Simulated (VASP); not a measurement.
# CaScSi3HO9 (P1) in VASP: further runs

The runs below take CaScSi3HO9 through single point, with LDA.

All numbers are computed with VASP 6.6.1; they aren't measurements. Logs are shortened: lines on timing, memory, paths and dates and some standing lists are left out, and cuts for length are marked.

**1. The cell of the first run**

The typed cell holds 30 atoms: a = 7.004 Å, b = 7.283 Å, c = 7.738 Å, α = 104.42°, β = 93.61°, γ = 91.84°.

**2. Single point, LDA**

INCAR

```
  PREC = Accurate
  ENCUT = 520
  EDIFF = 1E-7
  ISMEAR = -1
  SIGMA = 0.05
  LREAL = Auto
  LASPH = T
  NELM = 60
  ALGO = Normal
  ISIF = 2
  LWAVE = F
  LCHARG = T
  GGA = CA
  LELF = T
  LVHAR = T
  NBANDS = 109
```

KPOINTS

```
regular mesh
0
Gamma
  2 2 2
```

POSCAR

```
CaScSi3HO9
1.0
    7.0039260000      0.0000000000      0.0000000000
   -0.2335200000      7.2796080000      0.0000000000
   -0.4868130000     -1.9438060000      7.4741590000
Ca Sc Si H O
2 2 6 2 18
Direct
    0.3278385098      0.8855849661      0.6697743519
    0.6833545910      0.1269171404      0.3488553027
    0.3846079539      0.4166898200      0.6681420612
    0.6399832667      0.6082810084      0.3341111689
    0.2135228902      0.1192636919      0.2609791951
    0.8229528761      0.8974110886      0.7108224484
    0.1424949852      0.5247181255      0.2978395295
    0.8558658338      0.4746548473      0.7304233159
    0.3383320022      0.7344438090      0.0629502262
    0.6445906660      0.2363398217      0.9401459081
    0.9897885701      0.8813627338      0.3148849255
    0.0161440195      0.1784240443      0.6577596222
    0.6807802245      0.8553402866      0.5336653930
    0.3382822106      0.1266691049      0.4334802083
    0.6371366069      0.4264477674      0.5576547141
    0.3160795479      0.5978923642      0.4613228057
    0.4594262531      0.2134197684      0.8086260943
    0.5392492207      0.7249224444      0.1624396805
    1.0232827493      1.0214018496      0.3222569924
    0.0231876612     -0.0061567094      0.6929609070
    0.9002437504      0.5719788381      0.3501798664
    0.0069786827      0.3182959076      0.6469624208
    0.3148847724      0.6380585646      0.8428908189
    0.6067220256      0.3018524608      0.1516959968
    0.1521637721      0.3116292672      0.1885161929
    0.8888898083      0.7015079422      0.7563526545
    0.1703423521      0.6452818284      0.1501172239
    0.7492610537      0.4423218028      0.8945488048
    0.3133112818      0.9804965209      0.0997169046
    0.7511126082      0.0465542708      0.8897991065
```

Potentials or basis: VASP PAW LDA potentials, release 64 (Ca_sv, Sc_sv, Si, H, O).

Started as:

```console
$ cat potpaw_LDA.64/Ca_sv/POTCAR potpaw_LDA.64/Sc_sv/POTCAR potpaw_LDA.64/Si/POTCAR potpaw_LDA.64/H/POTCAR potpaw_LDA.64/O/POTCAR > POTCAR
$ mpirun -np 1 vasp_std > vasp.out
```

OUTCAR:

```text
PREC = Accurate
   ENCUT = 520
   EDIFF = 1E-7
   ISMEAR = -1
   LREAL = Auto
   LASPH = T
   NELM = 60
   ISIF = 2
   GGA = CA

 ion  position               nearest neighbor table
   1  0.328  0.886  0.670-  16 2.30  20 2.30  17 2.48  23 2.50
   2  0.683  0.127  0.349-  24 2.27  15 2.41  19 2.53  14 2.54
   3  0.385  0.417  0.668-  23 1.93  15 2.02  17 2.10  16 2.35  14 2.42  10 3.24
   4  0.640  0.608  0.334-  21 1.85  18 1.86  13 2.06  24 2.32  15 2.43  16 2.54   9 3.20
   5  0.214  0.119  0.261-  14 1.54  29 1.61  19 1.64  25 1.69   7 2.96   9 3.03
   6  0.823  0.897  0.711-  20 1.58  13 1.60  26 1.63  30 1.65  10 3.02   8 3.14
   7  0.142  0.525  0.298-  25 1.58  27 1.62  16 1.67  21 1.79   5 2.96   9 3.01
   8  0.856  0.475  0.730-  28 1.58  26 1.62  22 1.62  15 1.93  10 3.06   6 3.14
   9  0.338  0.734  0.063-  18 1.57  27 1.59  23 1.67  29 1.76   7 3.01   5 3.03   4 3.20
  10  0.645  0.236  0.940-  30 1.57  17 1.58  24 1.63  28 1.77   6 3.02   8 3.06   3 3.24
  11  0.990  0.881  0.315-  19 1.03
  12  0.016  0.178  0.658-  22 1.05
  13  0.681  0.855  0.534-   6 1.60   4 2.06
  14  0.338  0.127  0.433-   5 1.54   3 2.42   2 2.54
  15  0.637  0.426  0.558-   8 1.93   3 2.02   2 2.41   4 2.43
  16  0.316  0.598  0.461-   7 1.67   1 2.30   3 2.35   4 2.54
  17  0.459  0.213  0.809-  10 1.58   3 2.10   1 2.48
  18  0.539  0.725  0.162-   9 1.57   4 1.86
  19  0.023  0.021  0.322-  11 1.03   5 1.64   2 2.53
  20  0.023  0.994  0.693-   6 1.58   1 2.30
  21  0.900  0.572  0.350-   7 1.79   4 1.85
  22  0.007  0.318  0.647-  12 1.05   8 1.62
  23  0.315  0.638  0.843-   9 1.67   3 1.93   1 2.50
  24  0.607  0.302  0.152-  10 1.63   2 2.27   4 2.32
  25  0.152  0.312  0.189-   7 1.58   5 1.69
  26  0.889  0.702  0.756-   8 1.62   6 1.63
  27  0.170  0.645  0.150-   9 1.59   7 1.62
  28  0.749  0.442  0.895-   8 1.58  10 1.77
  29  0.313  0.980  0.100-   5 1.61   9 1.76
  30  0.751  0.047  0.890-  10 1.57   6 1.65

  LATTYP: Found a triclinic cell.
 ALAT       =    13.9140808603
 B/A-ratio  =     1.3020374769
 C/A-ratio  =     0.5033696491
 COS(alpha) =     0.0010914267
 COS(beta)  =     0.5215737261
 COS(gamma) =     0.8260217521

  Lattice vectors:

 A1 = (   7.2572190000,   9.2234140000,  -7.4741590000)
 A2 = (   0.0197730000,  16.5030220000,  -7.4741590000)
 A3 = (   7.0039260000,   0.0000000000,   0.0000000000)

Analysis of symmetry for initial positions (statically):
=====================================================================
 Subroutine PRICEL returns:
 Original cell was already a primitive cell.

 Routine SETGRP: Setting up the symmetry group for a
 triclinic supercell.

 Subroutine GETGRP returns: Found  1 space group operations
 (whereof  1 operations were pure point group operations)
 out of a pool of  2 trial point group operations.

The static configuration has the point symmetry C_1 .

Analysis of symmetry for dynamics (positions and initial velocities):
=====================================================================
 Subroutine PRICEL returns:
 Original cell was already a primitive cell.

 Routine SETGRP: Setting up the symmetry group for a
 triclinic supercell.

 Subroutine GETGRP returns: Found  1 space group operations
 (whereof  1 operations were pure point group operations)
 out of a pool of  2 trial point group operations.

The dynamic configuration has the point symmetry C_1 .

 Subroutine INISYM returns: Found  1 space group operations
 (whereof  1 operations are pure point group operations),
 and found     1 'primitive' translations

----------------------------------------------------------------------------------------

                                     Primitive cell

  volume of cell :     381.0762

  direct lattice vectors                    reciprocal lattice vectors
     7.003926000  0.000000000  0.000000000     0.142777065  0.004580096  0.010490618
    -0.233520000  7.279608000  0.000000000     0.000000000  0.137370034  0.035725852
    -0.486813000 -1.943806000  7.474159000     0.000000000  0.000000000  0.133794317

  length of vectors
     7.003926000  7.283352540  7.738114849     0.143235194  0.141939645  0.133794317

  position of ions in fractional coordinates (direct lattice)
     0.327838510  0.885584966  0.669774352
     0.683354591  0.126917140  0.348855303
     0.384607954  0.416689820  0.668142061
     0.639983267  0.608281008  0.334111169
     0.213522890  0.119263692  0.260979195
     0.822952876  0.897411089  0.710822448
[... 22 lines left out ...]
     0.313311282  0.980496521  0.099716905
     0.751112608  0.046554271  0.889799106

  ion indices of the primitive-cell ions
   primitive index   ion index
                 1           1
                 2           2
                 3           3
                 4           4
                 5           5
                 6           6
[... 22 lines left out ...]
                29          29
                30          30

----------------------------------------------------------------------------------------

 KPOINTS: regular mesh

Automatic generation of k-mesh.
 Grid dimensions read from file:
 generate k-points for:    2    2    2

 Generating k-lattice:

  Cartesian coordinates                     Fractional coordinates (reciprocal lattice)
     0.071388533  0.002290048  0.005245309     0.500000000  0.000000000  0.000000000
     0.000000000  0.068685017  0.017862926     0.000000000  0.500000000  0.000000000
     0.000000000  0.000000000  0.066897159     0.000000000  0.000000000  0.500000000

  Length of vectors
     0.071617597  0.070969822  0.066897159

  Shift w.r.t. Gamma in fractional coordinates (k-lattice)
     0.000000000  0.000000000  0.000000000

 Subroutine IBZKPT returns following result:
 ===========================================

 Found      8 irreducible k-points:

 Following reciprocal coordinates:
            Coordinates               Weight
  0.000000  0.000000  0.000000      1.000000
  0.500000  0.000000  0.000000      1.000000
  0.000000  0.500000  0.000000      1.000000
  0.500000  0.500000 -0.000000      1.000000
  0.000000  0.000000  0.500000      1.000000
  0.500000  0.000000  0.500000      1.000000
  0.000000  0.500000  0.500000      1.000000
  0.500000  0.500000  0.500000      1.000000
   k-points           NKPTS =      8   k-points in BZ     NKDIM =      8   number of bands    NBANDS=    109
   number of dos      NEDOS =    301   number of ions     NIONS =     30
   total plane-waves  NPLWV = 174960
   dimension x,y,z NGX =    54 NGY =   54 NGZ =   60
   dimension x,y,z NGXF=   108 NGYF=  108 NGZF=  120
   ions per type =               2   2   6   2  18
   NGX,Y,Z   is equivalent  to a cutoff of  12.82, 12.33, 12.89 a.u.
   NGXF,Y,Z  is equivalent  to a cutoff of  25.63, 24.65, 25.78 a.u.
 SYSTEM =  unknown system
   PREC   = accura    normal or accurate (medium, high low for compatibility)
   ISTART =      0    job   : 0-new  1-cont  2-samecut
   ICHARG =      2    charge: 1-file 2-atom 10-const
   ISPIN  =      1    spin polarized calculation?
   LNONCOLLINEAR =      F non collinear calculations
   LSORBIT =      F    spin-orbit coupling
   LASPH  =      T    aspherical Exc in radial PAW
   ENCUT  =  520.0 eV  38.22 Ry    6.18 a.u.  13.02 13.54 14.39*2*pi/ulx,y,z
   NELM   =     60;   NELMIN=  2; NELMDL= -5     # of ELM steps
   EDIFF  = 0.1E-06   stopping-criterion for ELM
   LREAL  =      T    real-space projection
   EDIFFG = 0.1E-05   stopping-criterion for IOM
   NSW    =      0    number of steps for IOM
   IBRION =     -1    ionic relax: 0-MD 1-quasi-New 2-CG
   NFREE  =      0    steps in history (QN), initial steepest desc. (CG)
   ISIF   =      2    stress and relaxation
   ISYM   =      2    0-nonsym 1-usesym 2-fastsym
   POTIM  = 0.5000    time-step for ionic-motion
   TEBEG  =    0.0;   TEEND  =   0.0 temperature during run
   PSTRESS=    0.0 pullay stress
   NELECT =     176.0000    total number of electrons
   NUPDOWN=      -1.0000    fix difference up-down
   EMIN   =  10.00;   EMAX   =-10.00  energy-range for DOS
   EFERMI =   0.00;   METHOD = LEGACY
   ISMEAR =    -1;   SIGMA  =   0.05  broadening in eV -4-tet -1-fermi 0-gaus
   EFERMI_NEDOS =   21; number of points for ismear=-14 and -15
   IALGO  =     38    algorithm
   IMIX   =      4    mixing-type and parameters
     AMIX     =   0.40;   BMIX     =  1.00
     AMIX_MAG =   1.60;   BMIX_MAG =  1.00
  volume/ion in A,a.u.               =      12.70        85.72
  Fermi-wavevector in a.u.,A,eV,Ry     =   1.265441  2.391336 21.787552  1.601340
  Thomas-Fermi vector in A             =   2.398694
   LORBIT       =      0    0 simple, 1 ext, 2 COOP (PROOUT), +10 PAW based schemes
   GGA     = CA    functional components
   LHFCALC =     F    Hartree Fock is set to
   AEXX    =    0.0000 exact exchange contribution
   IVDW    =     0    specifies the selected vdW correction
   LEPSILON=     F    determine dielectric tensor
   LRPA    =     F    only Hartree local field effects (RPA)
 non-spin polarized calculation
  energy-cutoff  :      520.00
  volume of cell :      381.08
 maximum number of plane-waves:     10290
 NGX is ok and might be reduce to    54
   NGX = 27   NGY = 27   NGZ = 29

 number of electron     175.9999990 magnetization

 Free energy of the ion-electron system (eV)
  ---------------------------------------------------
  ext. energy  EPLUGINS =         0.00000000
  ---------------------------------------------------
  free energy    TOTEN  =      -245.01583990 eV

  energy without entropy =     -245.01583990  energy(sigma->0) =     -245.01583990

 E-fermi :   2.5913     XC(G=0):  -9.9926

 val. band max:        1.3530889058   @ k =   0.0000   0.5000   0.5000
 cond. band min:       5.3080371158   @ k =   0.0000   0.0000   0.0000
 fundamental gap:      3.9549482099
 Fermi energy:         2.5913354615

 k-point     1 :       0.0000    0.0000    0.0000
  band No.  band energies     occupation
      1     -45.9410      2.00000
      2     -45.0093      2.00000
      3     -36.6762      2.00000
      4     -36.4876      2.00000
      5     -25.0368      2.00000
      6     -24.9919      2.00000
[... 92 lines left out ...]
     99       7.6318      0.00000
    100       7.7610      0.00000

 k-point     2 :       0.5000    0.0000    0.0000
  band No.  band energies     occupation
      1     -45.9410      2.00000
      2     -45.0093      2.00000
      3     -36.6762      2.00000
      4     -36.4876      2.00000
      5     -25.0368      2.00000
      6     -24.9923      2.00000
[... 607 lines left out ...]
     99       7.4611      0.00000
    100       7.6304      0.00000

 k-point     8 :       0.5000    0.5000    0.5000
  band No.  band energies     occupation
      1     -45.9410      2.00000
      2     -45.0093      2.00000
      3     -36.6762      2.00000
      4     -36.4876      2.00000
      5     -25.0365      2.00000
      6     -24.9923      2.00000
[... 92 lines left out ...]
     99       7.5673      0.00000
    100       7.7559      0.00000
 [bands above 100 left out]

------------------------ aborting loop because EDIFF is reached ----------------------------------------

  FORCE on cell =-STRESS in cart. coord.  units (eV):
  Direction    XX          YY          ZZ          XY          YZ          ZX
  --------------------------------------------------------------------------------------
  -------------------------------------------------------------------------------------
  Total       -7.6852995    -19.4363187     -7.9856385      1.2517889     -1.1536894      2.9399262
  in kB      -32.3116776    -81.7170573    -33.5744073      5.2629569     -4.8505123     12.3604743
  external PRESSURE =     -49.2010474 kB  Pullay stress =       0.0000000 kB

 VOLUME and BASIS-vectors are now :
 -----------------------------------------------------------------------------
  energy-cutoff  :      520.00
  volume of cell :      381.08
      direct lattice vectors                 reciprocal lattice vectors
     7.003926000  0.000000000  0.000000000     0.142777065  0.004580096  0.010490618
    -0.233520000  7.279608000  0.000000000     0.000000000  0.137370034  0.035725852
    -0.486813000 -1.943806000  7.474159000     0.000000000  0.000000000  0.133794317

 POSITION                                       TOTAL-FORCE (eV/Angst)
 -----------------------------------------------------------------------------------
      1.76330      5.14480      5.00600        -0.634342      1.201801      0.229045
      4.58670      0.24580      2.60740        -0.516591      0.154263      0.181441
      2.27120      1.73460      4.99380         0.527761     -2.245528     -1.581233
      4.17770      3.77860      2.49720        -0.407444     -3.026753      1.581313
      1.34060      0.36090      1.95060        -1.466771      0.224795     -1.931371
      5.20830      5.15110      5.31280         1.948054     -0.039371      0.465848
[... 22 lines left out ...]
      1.91690      6.94380      0.74530         0.161566     -2.468114     -1.723510
      4.81670     -1.39070      6.65050         0.475322     -2.025524     -0.494510
 -----------------------------------------------------------------------------------
    total drift:                               -0.006400     -0.006371     -0.007466

  FREE ENERGIE OF THE ION-ELECTRON SYSTEM (eV)
  ---------------------------------------------------
  free  energy   TOTEN  =      -245.0158398951 eV

  energy  without entropy=     -245.0158398950  energy(sigma->0) =     -245.01583990
```

It took 9.7 min on 1 thread of Intel Xeon Platinum 8488C (Sapphire Rapids), shared host; peak memory 0.48 GiB.

What came out:

| Property | Result |
| --- | --- |
| Free energy | -245.0158 eV |
| Pressure | -4.9 GPa |
| Largest force | 5.223 eV/Å |
| Band gap on the k mesh | 3.95 eV (least direct gap 3.97 eV) |

Forces on the atoms (eV/Å):
```
Ca  -0.634  1.202  0.229
Ca  -0.517  0.154  0.181
Sc   0.528 -2.246 -1.581
Sc  -0.407 -3.027  1.581
Si  -1.467  0.225 -1.931
Si   1.948 -0.039  0.466
Si  -3.062  2.104  1.542
Si  -2.636  1.024 -2.700
Si  -0.559  2.684 -1.429
Si  -0.757  3.672  2.089
H    0.847  1.525 -0.096
H    0.036 -1.619  0.573
O   -1.456  0.648  0.228
O    3.005  1.417  3.277
O    1.833 -0.054  1.262
O   -0.969 -0.766 -0.670
O   -1.898  0.357 -1.749
O    0.461  1.069 -0.765
O   -3.073 -1.296 -1.045
O    1.656  1.145 -0.981
O    5.193 -0.287 -0.476
O    0.435  2.364 -0.069
O    0.482  1.352  1.539
O    0.589  0.026  0.074
O    0.522 -3.205  0.748
O    0.042 -1.557  0.294
O   -0.527  0.115  0.217
O   -0.251 -2.496  1.407
O    0.162 -2.468 -1.724
O    0.475 -2.026 -0.495
```

Stress tensor (GPa, compression positive):
```
-3.23  0.53  1.24
 0.53 -8.17 -0.49
 1.24 -0.49 -3.36
```

Caveat: the k points lie up to 0.45 Å⁻¹ apart; forces of over 1 eV/Å act on the atoms, so gaps and moduli don't describe the material at rest.

**3. Single point, LDA**

INCAR

```
SYSTEM = CaScSi3HO9
PREC = Accurate
ENCUT = 520
EDIFF = 1E-7
ISMEAR = -1
SIGMA = 0.05
LREAL = Auto
LASPH = .TRUE.
NELM = 100
ALGO = Normal
ISIF = 2
LWAVE = .FALSE.
LCHARG = .TRUE.
LELF = .TRUE.
LVHAR = .TRUE.
NBANDS = 109
```

KPOINTS

```
Automatic mesh
0
G
  2 2 2
  0 0 0
```

POSCAR

```
CaScSi3HO9
1.0
    7.0039260000      0.0000000000      0.0000000000
   -0.2335200000      7.2796080000      0.0000000000
   -0.4868130000     -1.9438060000      7.4741590000
Ca Sc Si H O
2 2 6 2 18
Direct
    0.3377103670      0.8751918014      0.6504009347
    0.6323005566      0.1170988290      0.3575117950
    0.3702901110      0.3988060325      0.6586828030
    0.6653133329      0.5615408761      0.3191663437
    0.2161030066      0.0996229409      0.2629459716
    0.8308804246      0.9178647450      0.7386516664
    0.1537483779      0.5048975169      0.2897182145
    0.8221399384      0.4840599190      0.7289649578
    0.3488525253      0.7548700099      0.0529156524
    0.6320173512      0.2608865611      0.9489897124
    1.0877833731      0.9454269216      0.3990816893
    0.0439160185      0.2035013124      0.7086148422
    0.6765008695      0.8812707023      0.5703785536
    0.3622980875      0.1934777089      0.4267102158
    0.6566650713      0.4476184390      0.5618290968
    0.2891615622      0.5679472259      0.4711031703
    0.4692700838      0.2133166296      0.7880217694
    0.5453577231      0.7309867310      0.1693568467
    1.0442925125      0.9671557043      0.2828545660
    0.0509019222      0.0337478528      0.6845184856
    0.9059425209      0.5205447950      0.2974381466
    0.0148410881      0.3875403097      0.6814679752
    0.3312720744      0.6604291886      0.8302606353
    0.6002989204      0.3123863500      0.1604327657
    0.1674358561      0.2910443090      0.1991394617
    0.8604940008      0.7278574456      0.7983908290
    0.1902439030      0.6498619538      0.1606334572
    0.7709668976      0.4456372353      0.9156080303
    0.2953506143      0.9900391647      0.0820025370
    0.7289278287      0.0615396975      0.9165445905
```

Potentials or basis: VASP PAW LDA potentials, release 64 (Ca_sv, Sc_sv, Si, H, O).

Started as:

```console
$ cat potpaw_LDA.64/Ca_sv/POTCAR potpaw_LDA.64/Sc_sv/POTCAR potpaw_LDA.64/Si/POTCAR potpaw_LDA.64/H/POTCAR potpaw_LDA.64/O/POTCAR > POTCAR
$ mpirun -np 1 vasp_std > vasp.out
```

It took 9.6 min on 1 thread of Intel Xeon Platinum 8488C (Sapphire Rapids), shared host; peak memory 0.49 GiB.

It converged, with:

- Free energy: -243.4537 eV
- Pressure: -2.9 GPa
- Largest force: 5.855 eV/Å
- Band gap on the k mesh: 3.63 eV (least direct gap 3.95 eV)

Forces in eV/Å, atoms in the order of the input:
```
Ca   0.502 -0.135  0.908
Ca   2.518 -0.906 -0.614
Sc  -1.292  1.932  0.039
Sc  -3.139  2.016  1.470
Si  -0.583  4.653 -2.405
Si   0.463  2.216  0.556
Si  -3.374  2.915 -0.786
Si   0.897  3.440  0.836
Si  -0.630 -1.512  0.122
Si   1.446  1.350  0.641
H   -1.451 -0.727  0.696
H   -0.579 -0.883 -0.665
O   -0.744  0.407 -1.266
O   -0.333 -1.911  1.705
O   -0.660 -0.934  0.377
O    0.361  0.535  0.470
O   -1.634  0.624 -0.531
O   -0.233  1.284 -0.180
O   -2.086 -0.698  1.751
O   -1.997 -0.440  0.793
O    5.781  0.097  0.923
O    2.589 -2.084 -0.921
O    0.765  0.458  1.858
O   -0.981 -0.753 -0.586
O   -0.397 -1.829 -1.023
O    0.709 -1.797 -0.662
O    1.048  0.131 -0.850
O   -2.270 -2.358  0.545
O    2.739 -3.369 -1.793
O    2.567 -1.721 -1.408
```

Stress tensor (GPa, compression positive):
```
 0.50 -2.29  0.61
-2.29 -5.98  1.55
 0.61  1.55 -3.34
```

Levels at points of the mesh, in eV from the valence-band top:
```
           k point  band 86  band 87  band 88  band 89  band 90  band 91
(0.00, 0.00, 0.00)    -0.51    -0.46    -0.32     3.63     4.00     4.13
(0.50, 0.00, 0.00)    -0.55    -0.34    -0.01     3.95     4.07     4.24
(0.00, 0.50, 0.00)    -0.46    -0.44    -0.31     4.01     4.19     4.33
(0.50, 0.50, 0.00)    -0.47    -0.32    -0.01     4.02     4.20     4.46
(0.00, 0.00, 0.50)    -0.47    -0.43    -0.27     4.00     4.07     4.17
(0.50, 0.00, 0.50)    -0.50    -0.35     0.00     3.98     4.12     4.28
(0.00, 0.50, 0.50)    -0.49    -0.45    -0.25     3.99     4.19     4.38
(0.50, 0.50, 0.50)    -0.44    -0.38     0.00     4.00     4.21     4.39
```

Caveat: the k points lie up to 0.45 Å⁻¹ apart; the atoms stand as in a frame of molecular dynamics; forces of over 1 eV/Å act on the atoms, so gaps and moduli don't describe the material at rest. A k mesh can miss the band edges.
